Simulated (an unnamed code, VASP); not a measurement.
## Cross-check of BaTi2P2Se between VASP and the unnamed code

One calculation is typed for both programs; each brings its own data sets and cutoff. How far apart do they land? The cell is invented: As first built, before any earlier steps moved the atoms (in the runner's words): it takes the BaTi2As2O structure with some of its atoms replaced by other elements, volume scaled by an estimate. It may not be a known or stable phase. The cell is taken from a series of VASP runs on this material, whose earlier steps may have relaxed, scaled or displaced it; both programs get it as it stands.

Method: plane waves, with VASP 6.6.1 beside it; single point at r2SCAN, in the unnamed code.

**1. Set-up**

The structure is tetragonal, space group P4/mmm (No. 123). Conventional cell: a = 4.666 Å, b = 4.666 Å, c = 6.435 Å, α = 90.00°, β = 90.00°, γ = 90.00°. Nearest to Ba lie 2 Se at 3.22 Å and 8 P at 3.74 Å. Nearest to Se lie 4 Ti at 2.33 Å and 2 Ba at 3.22 Å. Nearest to Ti lie 2 Se at 2.33 Å and 4 P at 2.75 Å. Nearest to P lie 4 Ti at 2.75 Å and 2 P at 2.92 to 3.51 Å and 4 Se at 3.61 Å and 4 Ba at 3.74 Å. As first built, before any earlier steps moved the atoms (in the runner's words): sites of the BaTi2As2O structure (space group 123) filled with other elements, volume scaled by an estimate. Farther neighbours and most contacts between anions are not listed.

**2. VASP: single point, r2SCAN**

A single point gives forces, pressure and levels at one fixed geometry, so differences don't come from the geometry; what else differs is listed under the comparison.

Lines of VASP's logs that name or quote its potential files are left out.

Contents of INCAR:

```
SYSTEM = BaTi2P2Se
PREC = Normal
ENCUT = 300
EDIFF = 1E-05
NELM = 120
ISMEAR = 1
SIGMA = 0.2
LREAL = Auto
ALGO = Normal
METAGGA = R2SCAN
LASPH = .TRUE.
NBANDS = 92
LORBIT = 11
LWAVE = .FALSE.
LCHARG = .FALSE.
KPAR = 4
```

Contents of POSCAR:

```
BaTi2P2Se
1.0
   -4.6664984560      4.6664984560      6.4348665880
    4.6664984560     -4.6664984560      6.4348665880
    4.6664984560      4.6664984560     -6.4348665880
Ba Se Ti P
4 4 8 8
Direct
    0.5000000000      0.5000000000      0.5000000000
    0.0000000000      0.0000000000      0.5000000000
    0.0000000000      0.5000000000      0.0000000000
    0.5000000000      0.0000000000      0.0000000000
    0.2500000000      0.2500000000      0.5000000000
    0.7500000000      0.7500000000      0.5000000000
    0.7500000000      0.2500000000      0.0000000000
    0.2500000000      0.7500000000      0.0000000000
    0.2500000000      0.0000000000      0.2500000000
    0.7500000000      0.5000000000      0.2500000000
    0.7500000000      0.0000000000      0.7500000000
    0.2500000000      0.5000000000      0.7500000000
    0.0000000000      0.2500000000      0.2500000000
    0.5000000000      0.7500000000      0.2500000000
    0.5000000000      0.2500000000      0.7500000000
    0.0000000000      0.7500000000      0.7500000000
    0.1134768551      0.1134768552      0.0000000000
    0.6134768551      0.6134768552      0.0000000000
    0.6134768551      0.1134768551      0.5000000000
    0.1134768552      0.6134768551      0.5000000000
    0.3865231448      0.3865231448      0.0000000000
    0.8865231448      0.8865231448      0.0000000000
    0.8865231448      0.3865231449      0.5000000000
    0.3865231448      0.8865231448      0.5000000000
```

Contents of KPOINTS:

```
Automatic mesh
0
Gamma
5 5 5
0 0 0
```

Potentials, in the order of the species: Ba_sv, Se, Ti and P (PBE family, release 64).

Run with:

```
$ mpirun -np 4 vasp_std
```

Numbers of over 12 decimals in the logs are rounded to 6 here.

The program printed:

```text
[banner, memory and clock lines left out]
running    4 mpi-ranks, on    1 nodes
 distrk:  each k-point on    1 cores,    4 groups
 distr:  one band on    1 cores,    1 groups

 POSCAR found type information on POSCAR BaSeTiP
 POSCAR found :  4 types and      24 ions
|                                                                             |
|               ----> ADVICE to this user running VASP <----                  |
|                                                                             |
|     You enforced a specific xc type in the INCAR file but a different       |
|     [... a line on the potential file left out ...]
|     I HOPE YOU KNOW WHAT YOU ARE DOING!                                     |
|                                                                             |

 LDA part: xc-table for (None), standard interpolation
 POSCAR, INCAR and KPOINTS ok, starting setup
 FFT: planning ... GRIDC
 FFT: planning ... GRID_SOFT
 FFT: planning ... GRID
 WAVECAR not read
 entering main loop
       N       E                     dE             d eps       ncg     rms          rms(c)
DAV:   1     0.748142352395E+03    0.74814E+03   -0.36636E+04  3312   0.864E+02
DAV:   2    -0.219366554922E+03   -0.96751E+03   -0.93308E+03  3724   0.253E+02
DAV:   3    -0.388586574996E+03   -0.16922E+03   -0.16454E+03  4932   0.109E+02
DAV:   4    -0.397445305736E+03   -0.88587E+01   -0.86687E+01  4240   0.258E+01
DAV:   5    -0.397895136870E+03   -0.44983E+00   -0.44785E+00  5464   0.516E+00    0.436E+01
DAV:   6    -0.366467929724E+03    0.31427E+02   -0.29463E+02  4516   0.389E+01    0.236E+01
DAV:   7    -0.358216369472E+03    0.82516E+01   -0.13757E+02  4560   0.390E+01    0.199E+01
DAV:   8    -0.356257642168E+03    0.19587E+01   -0.17616E+01  4244   0.123E+01    0.282E+00
DAV:   9    -0.356290045676E+03   -0.32404E-01   -0.84188E-01  4392   0.232E+00    0.178E+00
DAV:  10    -0.356293596370E+03   -0.35507E-02   -0.13145E-01  4552   0.779E-01    0.877E-01
DAV:  11    -0.356296169191E+03   -0.25728E-02   -0.18957E-02  4464   0.400E-01    0.396E-01
DAV:  12    -0.356298102641E+03   -0.19334E-02   -0.41415E-03  4048   0.209E-01    0.104E-01
DAV:  13    -0.356298219222E+03   -0.11658E-03   -0.50005E-04  4520   0.665E-02    0.546E-02
DAV:  14    -0.356298371035E+03   -0.15181E-03   -0.17223E-04  3968   0.372E-02    0.245E-02
DAV:  15    -0.356298393816E+03   -0.22781E-04   -0.36366E-05  3352   0.157E-02    0.109E-02
DAV:  16    -0.356298397580E+03   -0.37635E-05   -0.69937E-06  2136   0.858E-03
   1 F= -.35629840E+03 E0= -.35628427E+03  d E =-.423808E-01
```

Hardware: 4 MPI ranks of Intel Xeon 6975P-C (Granite Rapids), shared host.

OUTCAR, selected parts (step 2):

```text
ion  position               nearest neighbor table
   1  0.500  0.500  0.500-   5 3.22   6 3.22  23 3.74  20 3.74  24 3.74  21 3.74  22 3.74  18 3.74
                            17 3.74  19 3.74   3 4.67   4 4.67   4 4.67   3 4.67
   2  0.000  0.000  0.500-   5 3.22   6 3.22  24 3.74  22 3.74  21 3.74  18 3.74  17 3.74  19 3.74
                            20 3.74  23 3.74   3 4.67   4 4.67   3 4.67   4 4.67
   3  0.000  0.500  0.000-   7 3.22   8 3.22  17 3.74  21 3.74  22 3.74  24 3.74  20 3.74  23 3.74
                            19 3.74  18 3.74   1 4.67   2 4.67   2 4.67   1 4.67
   4  0.500  0.000  0.000-   7 3.22   8 3.22  18 3.74  21 3.74  22 3.74  24 3.74  20 3.74  23 3.74
                            19 3.74  17 3.74   1 4.67   2 4.67   1 4.67   2 4.67
   5  0.250  0.250  0.500-   9 2.33  12 2.33  13 2.33  15 2.33   1 3.22   2 3.22
   6  0.750  0.750  0.500-  10 2.33  11 2.33  14 2.33  16 2.33   1 3.22   2 3.22
   7  0.750  0.250  0.000-  10 2.33  11 2.33  13 2.33  15 2.33   3 3.22   4 3.22
   8  0.250  0.750  0.000-   9 2.33  12 2.33  14 2.33  16 2.33   3 3.22   4 3.22
   9  0.250  0.000  0.250-   5 2.33   8 2.33  19 2.75  22 2.75  24 2.75  17 2.75
  10  0.750  0.500  0.250-   6 2.33   7 2.33  23 2.75  21 2.75  20 2.75  18 2.75
  11  0.750  0.000  0.750-   6 2.33   7 2.33  17 2.75  19 2.75  22 2.75  24 2.75
  12  0.250  0.500  0.750-   5 2.33   8 2.33  18 2.75  20 2.75  21 2.75  23 2.75
  13  0.000  0.250  0.250-   5 2.33   7 2.33  17 2.75  20 2.75  22 2.75  23 2.75
  14  0.500  0.750  0.250-   6 2.33   8 2.33  18 2.75  19 2.75  21 2.75  24 2.75
  15  0.500  0.250  0.750-   5 2.33   7 2.33  19 2.75  21 2.75  24 2.75  18 2.75
  16  0.000  0.750  0.750-   6 2.33   8 2.33  23 2.75  22 2.75  20 2.75  17 2.75
  17  0.113  0.113  0.000-  11 2.75  13 2.75   9 2.75  16 2.75  22 2.92   3 3.74   1 3.74   2 3.74
                             4 3.74
  18  0.613  0.613  0.000-  12 2.75  14 2.75  15 2.75  10 2.75  21 2.92   4 3.74   1 3.74   2 3.74
                             3 3.74
  19  0.613  0.113  0.500-  11 2.75  14 2.75   9 2.75  15 2.75  24 2.92   2 3.74   4 3.74   3 3.74
                             1 3.74
  20  0.113  0.613  0.500-  12 2.75  13 2.75  10 2.75  16 2.75  23 2.92   1 3.74   3 3.74   4 3.74
                             2 3.74
  21  0.387  0.387  0.000-  10 2.75  12 2.75  14 2.75  15 2.75  18 2.92   4 3.74   1 3.74   3 3.74
                             2 3.74
  22  0.887  0.887  0.000-   9 2.75  11 2.75  13 2.75  16 2.75  17 2.92   4 3.74   2 3.74   3 3.74
                             1 3.74
  23  0.887  0.387  0.500-  10 2.75  16 2.75  13 2.75  12 2.75  20 2.92   1 3.74   3 3.74   4 3.74
                             2 3.74
  24  0.387  0.887  0.500-   9 2.75  11 2.75  14 2.75  15 2.75  19 2.92   4 3.74   1 3.74   2 3.74
                             3 3.74

  LATTYP: Found a body centered tetragonal cell.
 ALAT       =     9.3329969120
 C/A-ratio  =     1.3789496876

 Subroutine GETGRP returns: Found 16 space group operations
 (whereof 16 operations were pure point group operations)

The static configuration has the point symmetry D_4h.

 Found     18 irreducible k-points:

   k-points           NKPTS =     18   k-points in BZ     NKDIM =     18   number of bands    NBANDS=     92

   dimension x,y,z NGX =    40 NGY =   40 NGZ =   40
   dimension x,y,z NGXF=    80 NGYF=   80 NGZF=   80

   ENCUT  =  300.0 eV  22.05 Ry    4.70 a.u.  13.02 13.02 13.02*2*pi/ulx,y,z

   NELECT =     136.0000    total number of electrons

 k-points in reciprocal lattice and weights: Automatic mesh
   0.00000000  0.00000000  0.00000000       0.008
   0.20000000  0.00000000  0.00000000       0.064
   0.40000000  0.00000000  0.00000000       0.064
   0.20000000  0.20000000  0.00000000       0.064
   0.40000000  0.20000000  0.00000000       0.128
  -0.40000000  0.20000000  0.00000000       0.128
  -0.20000000  0.20000000  0.00000000       0.032
   0.40000000  0.40000000  0.00000000       0.064
  -0.40000000  0.40000000  0.00000000       0.032
[...]
-0.40000000  0.40000000  0.40000000       0.032
  -0.40000000 -0.40000000  0.40000000       0.016

 average (electrostatic) potential at core
       1 -41.5149       2 -41.5149       3 -41.5149       4 -41.5149       5 -59.5235
       6 -59.5235       7 -59.5235       8 -59.5235       9 -29.6819      10 -29.6819
      11 -29.6819      12 -29.6819      13 -29.6819      14 -29.6819      15 -29.6819
      16 -29.6819      17 -87.1128      18 -87.1128      19 -87.1128      20 -87.1128
      21 -87.1128      22 -87.1128      23 -87.1128      24 -87.1128

 E-fermi :   4.4779

 k-point     1 :       0.0000    0.0000    0.0000
  band No.  band energies     occupation
    ...
     65       4.0592      2.01167
     66       4.0592      2.01167
     67       4.3391      1.91564
     68       4.3602      1.82969
     69       4.3602      1.82969
     70       4.5936      0.18001
     71       4.6491     -0.00609
     72       4.6491     -0.00610
     73       4.7238     -0.07091
     74       4.7238     -0.07091
    ...

 k-point     2 :       0.2000    0.0000    0.0000
  band No.  band energies     occupation
    ...
     65       4.1998      2.06423
     66       4.2631      2.06238
     67       4.3314      1.94131
     68       4.3477      1.88318
     69       4.4746      1.02783
     70       4.5660      0.32876
     71       4.5825      0.23503
     72       4.6519     -0.01171
     73       4.7024     -0.06721
     74       4.7139     -0.07026
    ...

 k-point     3 :       0.4000    0.0000    0.0000
  band No.  band energies     occupation
    ...
     65       4.1937      2.06197
     66       4.3193      1.97643
     67       4.3826      1.71420
     68       4.4196      1.47076
     69       4.4588      1.16124
     70       4.5719      0.29359
     71       4.6067      0.12255
     72       4.6165      0.08510
     73       4.6807     -0.05302
     74       4.7029     -0.06741
    ...

  Total        1.0959578      1.0959578     -3.0403405      0.0000000      0.0000000      0.0000000
  in kB        3.1327276      3.1327276     -8.6906252      0.0000000      0.0000000      0.0000000
  external PRESSURE =      -0.8083900 kB  Pullay stress =       0.0000000 kB

  energy-cutoff  :      300.00
  volume of cell :      560.51
      direct lattice vectors                 reciprocal lattice vectors
    -4.666498456  4.666498456  6.434866588     0.000000000  0.107146719  0.077701689
     4.666498456 -4.666498456  6.434866588     0.107146719  0.000000000  0.077701689
     4.666498456  4.666498456 -6.434866588     0.107146719  0.107146719  0.000000000

 POSITION                                       TOTAL-FORCE (eV/Angst)
 -----------------------------------------------------------------------------------
      2.33325      2.33325      3.21743        -0.000000     -0.000000      0.000000
      2.33325      2.33325     -3.21743        -0.000000     -0.000000      0.000000
      2.33325     -2.33325      3.21743        -0.000000     -0.000000      0.000000
     -2.33325      2.33325      3.21743        -0.000000     -0.000000      0.000000
      2.33325      2.33325      0.00000        -0.000000     -0.000000      0.000000
      2.33325      2.33325      6.43487        -0.000000     -0.000000      0.000000
     -2.33325      2.33325      6.43487        -0.000000     -0.000000      0.000000
      2.33325     -2.33325      6.43487        -0.000000     -0.000000      0.000000
      0.00000      2.33325      0.00000        -0.000000     -0.000000      0.000000
     -0.00000      2.33325      6.43487        -0.000000     -0.000000      0.000000
      0.00000      6.99975      0.00000        -0.000000     -0.000000      0.000000
      4.66650      2.33325      0.00000        -0.000000     -0.000000      0.000000
      2.33325      0.00000      0.00000        -0.000000     -0.000000      0.000000
      2.33325     -0.00000      6.43487        -0.000000     -0.000000      0.000000
      2.33325      4.66650      0.00000        -0.000000     -0.000000      0.000000
      6.99975      0.00000      0.00000        -0.000000     -0.000000      0.000000
      0.00000     -0.00000      1.46042         0.000000      0.000000     -0.082436
      0.00000     -0.00000      7.89528         0.000000      0.000000     -0.082436
     -0.00000      4.66650      1.46042         0.000000      0.000000     -0.082436
      4.66650      0.00000      1.46042         0.000000      0.000000     -0.082436
      0.00000      0.00000      4.97445        -0.000000     -0.000000      0.082436
      0.00000      0.00000     11.40932         0.000000      0.000000      0.082436
      0.00000      4.66650      4.97445         0.000000      0.000000      0.082436
      4.66650      0.00000      4.97445        -0.000000     -0.000000      0.082436
 -----------------------------------------------------------------------------------
    total drift:                               -0.000000      0.000000      0.000001

  FREE ENERGIE OF THE ION-ELECTRON SYSTEM (eV)
  ---------------------------------------------------
  free  energy   TOTEN  =      -356.2983975796 eV

  energy  without entropy=     -356.2560167735  energy(sigma->0) =     -356.28427064

 total charge
# of ion       s       p       d       tot
------------------------------------------
    1        2.010   5.613   0.256   7.879
    2        2.010   5.613   0.256   7.879
    3        2.010   5.613   0.256   7.879
    4        2.010   5.613   0.256   7.879
    5        1.452   2.672   0.094   4.218
    6        1.452   2.672   0.094   4.218
    7        1.452   2.672   0.094   4.218
    8        1.452   2.672   0.094   4.218
    9        0.384   0.594   2.548   3.526
   10        0.384   0.594   2.548   3.526
   11        0.384   0.594   2.548   3.526
   12        0.384   0.594   2.548   3.526
   13        0.384   0.594   2.548   3.526
   14        0.384   0.594   2.548   3.526
   15        0.384   0.594   2.548   3.526
   16        0.384   0.594   2.548   3.526
   17        1.041   1.390   0.000   2.431
   18        1.041   1.390   0.000   2.431
   19        1.041   1.390   0.000   2.431
   20        1.041   1.390   0.000   2.431
   21        1.041   1.390   0.000   2.431
   22        1.041   1.390   0.000   2.431
   23        1.041   1.390   0.000   2.431
   24        1.041   1.390   0.000   2.431
--------------------------------------------------
tot         25.253  49.012  21.778  96.043

[... 3 further parts left out ...]
```

This run has no spin polarisation, so a moment on Ti, if there is one, isn't seen. Harder data sets than Ba_sv exist (the GW ones), and pressures, volumes and forces can shift noticeably with them. The PAW data sets were made with PBE, which is usual practice but a small mismatch for other functionals. The data set Ti keeps the semicore shell frozen, which is cheaper and a little less accurate.

(Continued in part 2 of 2.)

[Lines on the potential files, build, host, timing and source positions are cut from VASP's logs without a mark.]

[Logs are printed without paths, hosts, clocks, repeated set-up lines and the standing remarks that a program may print on its own settings, such as how far it seeks lower states.]

[Hosts, paths, dates, database ids (printed as entryN), source tags and the programs' standing remarks are cut or masked in the printed files.]
